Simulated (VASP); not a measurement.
# SrCrF6 (R-3m) in VASP: electric field gradients with r2SCAN

Aim: the electric field gradients of SrCrF6 with r2SCAN.

All numbers are computed with VASP 6.6.1; they aren't measurements. Logs are shortened: lines on timing, memory, paths and dates and some standing lists are left out, and cuts for length are marked.

**1. The cell of the first run**

Symmetry: R-3m, No. 166, trigonal system. The conventional cell has a = 7.109 Å, b = 7.109 Å, c = 6.863 Å, α = 90.00°, β = 90.00°, γ = 120.00°. Within 3.5 Å of Sr (site symmetry -3m) lie 12 F at 2.57 to 2.92 Å and 2 Cr at 3.43 Å. Within 2.4 Å of Cr (site symmetry -3m) lie 6 F at 1.81 Å. Within 2.7 Å of F (site symmetry m) lie 1 Cr at 1.81 Å and 6 F at 2.44 to 2.67 Å and 1 Sr at 2.57 Å.

**2. Electric field gradients, r2SCAN, collinear spin, ferromagnetic start**

Contents of POSCAR:

```
SrCrF6
1.0
    3.5545000000      2.0521915318      2.2876666667
   -3.5545000000      2.0521915318      2.2876666667
    0.0000000000     -4.1043830637      2.2876666667
Sr Cr F
1 1 6
Direct
    0.5000000000      0.5000000000      0.5000000000
    0.0000000000      0.0000000000      0.0000000000
    0.7370000000      0.7370000000      0.1120000000
    0.1120000000      0.7370000000      0.7370000000
    0.7370000000      0.1120000000      0.7370000000
    0.8880000000      0.2630000000      0.2630000000
    0.2630000000      0.2630000000      0.8880000000
    0.2630000000      0.8880000000      0.2630000000
```

Contents of INCAR.step1:

```
SYSTEM = SrCrF6
ALGO = Normal ; EDIFF = 1E-4
ENCUT = 520 ; GGA = PE
ISMEAR = -1 ; ISPIN = 2
LASPH = .TRUE. ; LCHARG = .FALSE.
LMAXMIX = 4 ; LREAL = .FALSE.
LWAVE = .TRUE. ; MAGMOM = 0 2 0 0 0 0 0 0
NBANDS = 46 ; NELM = 150
PREC = Accurate ; SIGMA = 0.01
```

Contents of INCAR.step2:

```
SYSTEM = SrCrF6
ALGO = Normal ; EDIFF = 1E-8
ENCUT = 520 ; ISIF = 2
ISMEAR = -1 ; ISPIN = 2
ISTART = 1 ; LASPH = .TRUE.
LCHARG = .FALSE. ; LEFG = .TRUE.
LMAXMIX = 4 ; LMIXTAU = .TRUE.
LORBIT = 11 ; LREAL = .FALSE.
LWAVE = .FALSE. ; MAGMOM = 0 2 0 0 0 0 0 0
METAGGA = R2SCAN ; NBANDS = 46
NELM = 150 ; PREC = Accurate
SIGMA = 0.01
```

Contents of KPOINTS:

```
k-points
0
G
  4 4 4
  0 0 0
```

Potentials or basis: VASP PAW PBE potentials, release 64 (Sr_sv, Cr_pv, F).

Started as:

```sh
> cat potpaw_PBE.64/Sr_sv/POTCAR potpaw_PBE.64/Cr_pv/POTCAR potpaw_PBE.64/F/POTCAR > POTCAR
> cp INCAR.step1 INCAR
> mpirun -np 1 vasp_std > vasp.out
> cp INCAR.step2 INCAR
> mpirun -np 1 vasp_std > vasp.out
```

OUTCAR:

```text
SYSTEM = SrCrF6
   EDIFF = 1E-8
   ENCUT = 520
   ISIF = 2
   ISMEAR = -1
   ISPIN = 2
   ISTART = 1
   LASPH = .TRUE.
   LORBIT = 11
   LREAL = .FALSE.
   METAGGA = R2SCAN
   NELM = 150
   PREC = Accurate

 ion  position               nearest neighbor table
   1  0.500  0.500  0.500-   3 2.57   7 2.57   5 2.57   6 2.57   4 2.57   8 2.57   4 2.92   5 2.92
                             8 2.92   6 2.92   3 2.92   7 2.92   2 3.43   2 3.43
   2  0.000  0.000  0.000-   3 1.81   7 1.81   5 1.81   6 1.81   4 1.81   8 1.81   1 3.43   1 3.43

   3  0.737  0.737  0.112-   2 1.81   1 2.57   1 2.92
   4  0.112  0.737  0.737-   2 1.81   1 2.57   1 2.92
   5  0.737  0.112  0.737-   2 1.81   1 2.57   1 2.92
   6  0.888  0.263  0.263-   2 1.81   1 2.57   1 2.92
   7  0.263  0.263  0.888-   2 1.81   1 2.57   1 2.92
   8  0.263  0.888  0.263-   2 1.81   1 2.57   1 2.92

  LATTYP: Found a trigonal (rhomboedric) cell.
 ALAT       =     4.6988699824
 COS(alpha) =    -0.1444588352

  Lattice vectors:

 A1 = (   3.5545000000,   2.0521915318,   2.2876666667)
 A2 = (  -3.5545000000,   2.0521915318,   2.2876666667)
 A3 = (   0.0000000000,  -4.1043830637,   2.2876666667)

Analysis of symmetry for initial positions (statically):
=====================================================================
 Subroutine PRICEL returns:
 Original cell was already a primitive cell.

 Routine SETGRP: Setting up the symmetry group for a
 trigonal (rhombohedral) supercell.

 Subroutine GETGRP returns: Found 12 space group operations
 (whereof 12 operations were pure point group operations)
 out of a pool of 12 trial point group operations.

The static configuration has the point symmetry D_3d.

Analysis of symmetry for dynamics (positions and initial velocities):
=====================================================================
 Subroutine PRICEL returns:
 Original cell was already a primitive cell.

 Routine SETGRP: Setting up the symmetry group for a
 trigonal (rhombohedral) supercell.

 Subroutine GETGRP returns: Found 12 space group operations
 (whereof 12 operations were pure point group operations)
 out of a pool of 12 trial point group operations.

The dynamic configuration has the point symmetry D_3d.

Analysis of structural, dynamic, and magnetic symmetry:
=====================================================================
 Subroutine PRICEL returns:
 Original cell was already a primitive cell.

 Routine SETGRP: Setting up the symmetry group for a
 trigonal (rhombohedral) supercell.

 Subroutine GETGRP returns: Found 12 space group operations
 (whereof 12 operations were pure point group operations)
 out of a pool of 12 trial point group operations.

The overall configuration has the point symmetry D_3d.

 Subroutine INISYM returns: Found 12 space group operations
 (whereof 12 operations are pure point group operations),
 and found     1 'primitive' translations

----------------------------------------------------------------------------------------

                                     Primitive cell

  volume of cell :     100.1245

  direct lattice vectors                    reciprocal lattice vectors
     3.554500000  2.052191532  2.287666667     0.140666760  0.081213992  0.145708874
    -3.554500000  2.052191532  2.287666667    -0.140666760  0.081213992  0.145708874
     0.000000000 -4.104383064  2.287666667     0.000000000 -0.162427984  0.145708874

  length of vectors
     4.698869982  4.698869982  4.698869982     0.218206154  0.218206154  0.218206154

  position of ions in fractional coordinates (direct lattice)
     0.500000000  0.500000000  0.500000000
     0.000000000  0.000000000  0.000000000
     0.737000000  0.737000000  0.112000000
     0.112000000  0.737000000  0.737000000
     0.737000000  0.112000000  0.737000000
     0.888000000  0.263000000  0.263000000
     0.263000000  0.263000000  0.888000000
     0.263000000  0.888000000  0.263000000

  ion indices of the primitive-cell ions
   primitive index   ion index
                 1           1
                 2           2
                 3           3
                 4           4
                 5           5
                 6           6
                 7           7
                 8           8

----------------------------------------------------------------------------------------

 KPOINTS: k-points

Automatic generation of k-mesh.
 Grid dimensions read from file:
[... 69 lines left out ...]
   EFERMI_NEDOS =   21; number of points for ismear=-14 and -15
   IALGO  =     38    algorithm
   IMIX   =      4    mixing-type and parameters
     AMIX     =   0.40;   BMIX     =  1.00
     AMIX_MAG =   1.60;   BMIX_MAG =  1.00
  volume/ion in A,a.u.               =      12.52        84.46
  Fermi-wavevector in a.u.,A,eV,Ry     =   1.410224  2.664936 27.058328  1.988731
  Thomas-Fermi vector in A             =   2.532199
   LORBIT       =     11    0 simple, 1 ext, 2 COOP (PROOUT), +10 PAW based schemes
   METAGGA = R2SCAN    functional components
   LHFCALC =     F    Hartree Fock is set to
   AEXX    =    0.0000 exact exchange contribution
   IVDW    =     0    specifies the selected vdW correction
   LEPSILON=     F    determine dielectric tensor
   LRPA    =     F    only Hartree local field effects (RPA)
 spin polarized calculation
  energy-cutoff  :      520.00
  volume of cell :      100.12
 maximum number of plane-waves:      2733
 NGX is ok and might be reduce to    36
   NGX = 17   NGY = 17   NGZ = 17

 number of electron      64.0000097 magnetization       1.9999998

 Free energy of the ion-electron system (eV)
  ---------------------------------------------------
  ext. energy  EPLUGINS =         0.00000000
  ---------------------------------------------------
  free energy    TOTEN  =       -74.81073268 eV

  energy without entropy =      -74.80765607  energy(sigma->0) =      -74.80919437

 E-fermi :   0.7006     XC(G=0): -10.5580

 val. band max:        0.6969570827   @ k =   0.5000   0.5000   0.2500
 cond. band min:       0.7035905508   @ k =  -0.2500   0.2500   0.2500
 fundamental gap:      0.0066334682
 Fermi energy:         0.7006124880

 spin component 1

 k-point     1 :       0.0000    0.0000    0.0000
  band No.  band energies     occupation
      1     -46.0228      1.00000
      2     -46.0228      1.00000
      3     -45.9669      1.00000
      4     -33.5058      1.00000
      5     -23.6557      1.00000
      6     -22.8429      1.00000
[... 600 lines left out ...]
     43      12.9234      0.00000
     44      13.3532      0.00000
 Fermi energy:         0.7006124880

 spin component 2

 k-point     1 :       0.0000    0.0000    0.0000
  band No.  band energies     occupation
      1     -43.3804      1.00000
      2     -43.3804      1.00000
      3     -43.0707      1.00000
      4     -33.5057      1.00000
      5     -23.6552      1.00000
      6     -22.8271      1.00000
[... 600 lines left out ...]
     43      12.9471      0.00000
     44      13.4770      0.00000
 [bands above 44 left out]

------------------------ aborting loop because EDIFF is reached ----------------------------------------

  FORCE on cell =-STRESS in cart. coord.  units (eV):
  Direction    XX          YY          ZZ          XY          YZ          ZX
  --------------------------------------------------------------------------------------
  -------------------------------------------------------------------------------------
  Total        0.1515488      0.1515488      5.1063852      0.0000000     -0.0000000      0.0000000
  in kB        2.4250607      2.4250607     81.7116066      0.0000000     -0.0000000      0.0000000
  external PRESSURE =      28.8539093 kB  Pullay stress =       0.0000000 kB

 VOLUME and BASIS-vectors are now :
 -----------------------------------------------------------------------------
  energy-cutoff  :      520.00
  volume of cell :      100.12
      direct lattice vectors                 reciprocal lattice vectors
     3.554500000  2.052191532  2.287666667     0.140666760  0.081213992  0.145708874
    -3.554500000  2.052191532  2.287666667    -0.140666760  0.081213992  0.145708874
     0.000000000 -4.104383064  2.287666667     0.000000000 -0.162427984  0.145708874

 POSITION                                       TOTAL-FORCE (eV/Angst)
 -----------------------------------------------------------------------------------
      0.00000     -0.00000      3.43150        -0.000000     -0.000000     -0.000000
      0.00000      0.00000      0.00000         0.000000     -0.000000     -0.000000
      0.00000      2.56524      3.62824         0.000000      0.038711     -1.101044
     -2.22156     -1.28262      3.62824        -0.033525     -0.019356     -1.101044
      2.22156     -1.28262      3.62824         0.033525     -0.019356     -1.101044
      2.22156      1.28262      3.23476         0.033525      0.019356      1.101044
      0.00000     -2.56524      3.23476         0.000000     -0.038711      1.101044
     -2.22156      1.28262      3.23476        -0.033525      0.019356      1.101044
 -----------------------------------------------------------------------------------
    total drift:                                0.000000      0.000000     -0.000000

  FREE ENERGIE OF THE ION-ELECTRON SYSTEM (eV)
  ---------------------------------------------------
  free  energy   TOTEN  =       -74.8107326835 eV

  energy  without entropy=      -74.8076560650  energy(sigma->0) =      -74.80919437

 Electric field gradients (V/A^2)
---------------------------------------------------------------------
 ion       V_xx      V_yy      V_zz      V_xy      V_xz      V_yz
---------------------------------------------------------------------
   1     -43.178   -43.178    86.356     0.000    -0.000     0.000
   2       8.883     8.883   -17.766    -0.000     0.000     0.000
   3     -57.356    73.760   -16.404    -0.000     0.000    48.399
   4      40.981   -24.577   -16.404    56.775   -41.915   -24.200
   5      40.981   -24.577   -16.404   -56.775    41.915   -24.200
   6      40.981   -24.577   -16.404    56.775   -41.915   -24.200
   7     -57.356    73.760   -16.404     0.000     0.000    48.399
   8      40.981   -24.577   -16.404   -56.775    41.915   -24.200
---------------------------------------------------------------------

 Electric field gradients after diagonalization (V/A^2)
 (convention: |V_zz| > |V_xx| > |V_yy|)
----------------------------------------------------------------------
 ion       V_xx      V_yy      V_zz     asymmetry (V_yy - V_xx)/ V_zz
----------------------------------------------------------------------
   1     -43.178   -43.178    86.356       0.000
   2       8.883     8.883   -17.766       0.000
   3     -57.356   -37.465    94.821       0.210
   4     -57.356   -37.465    94.821       0.210
   5     -57.356   -37.465    94.821       0.210
   6     -57.356   -37.465    94.821       0.210
   7     -57.356   -37.465    94.821       0.210
   8     -57.356   -37.465    94.821       0.210
----------------------------------------------------------------------

           NMR quadrupolar parameters

 Cq : quadrupolar parameter    Cq=e*Q*V_zz/h
 eta: asymmetry parameters     (V_yy - V_xx)/ V_zz
 Q  : nuclear electric quadrupole moment in mb (millibarn)
----------------------------------------------------------------------
 ion       Cq(MHz)       eta       Q (mb)
----------------------------------------------------------------------
   1       0.209       0.000       1.000
   2      -0.043       0.000       1.000
   3       0.229       0.210       1.000
   4       0.229       0.210       1.000
   5       0.229       0.210       1.000
   6       0.229       0.210       1.000
   7       0.229       0.210       1.000
   8       0.229       0.210       1.000
----------------------------------------------------------------------

 total charge

# of ion       s       p       d       tot
------------------------------------------
    1        1.985   5.865   0.103   7.954
    2        0.672   6.508   3.974  11.154
    3        1.746   4.386   0.000   6.132
    4        1.746   4.386   0.000   6.132
    5        1.746   4.386   0.000   6.132
    6        1.746   4.386   0.000   6.132
    7        1.746   4.386   0.000   6.132
    8        1.746   4.386   0.000   6.132
--------------------------------------------------
tot         13.134  38.689   4.077  55.900

 magnetization (x)

# of ion       s       p       d       tot
------------------------------------------
    1        0.000  -0.000   0.001   0.000
    2        0.164   0.019   1.938   2.120
    3        0.000  -0.006   0.000  -0.005
    4        0.000  -0.006   0.000  -0.005
    5        0.000  -0.006   0.000  -0.005
    6        0.000  -0.006   0.000  -0.005
    7        0.000  -0.006   0.000  -0.005
    8        0.000  -0.006   0.000  -0.005
--------------------------------------------------
tot          0.165  -0.016   1.938   2.087
```

Wall time 10 min (1 thread of Intel Xeon Platinum 8375C at 2.90GHz (Ice Lake), shared host); peak memory 0.32 GiB.

Results:

* Free energy: -74.8107 eV
* Pressure: 2.9 GPa
* Largest force: 1.102 eV/Å
* Band gap on the k mesh: zero (filled and empty bands overlap)
* Net moment: 2.00 μB per cell
* Site moments: Sr +0.00; Cr +2.12; F -0.01 μB
* Largest electric field gradient by atom: Sr +86.4; Cr -17.8; F +94.8 V/Å²
* Valence electrons inside the program's atomic spheres: Sr 7.95; Cr 11.15; F 6.13

Forces on the atoms (eV/Å):
```
Sr   0.000  0.000  0.000
Cr   0.000  0.000  0.000
F    0.000  0.039 -1.101
F   -0.034 -0.019 -1.101
F    0.034 -0.019 -1.101
F    0.034  0.019  1.101
F    0.000 -0.039  1.101
F   -0.034  0.019  1.101
```

Electric field gradients, principal values (V/Å²):
| atom | least | middle | greatest (by size) |
| --- | --- | --- | --- |
| 1 Sr | -43.178 | -43.178 | 86.356 |
| 2 Cr | 8.883 | 8.883 | -17.766 |
| 3 F | -37.465 | -57.356 | 94.821 |
| 4 F | -37.465 | -57.356 | 94.821 |
| 5 F | -37.465 | -57.356 | 94.821 |
| 6 F | -37.465 | -57.356 | 94.821 |
| 7 F | -37.465 | -57.356 | 94.821 |
| 8 F | -37.465 | -57.356 | 94.821 |

Caveat: the stress differs along the axes, from 0 to 8 GPa; without QUAD_EFG the Cq values of the log hold for a quadrupole moment of 1 mb, not for the nuclei; the PAW data sets were made with another functional, which shifts forces and pressure a little; a cell with one magnetic atom can't hold antiferromagnetic order, which such compounds often take; semilocal functionals often make such compounds metallic where correlation or magnetic order opens a gap, which also shifts bond lengths. With open d or f shells a metallic result of r2SCAN can be an artefact of self-interaction; +U or a hybrid may open a gap.
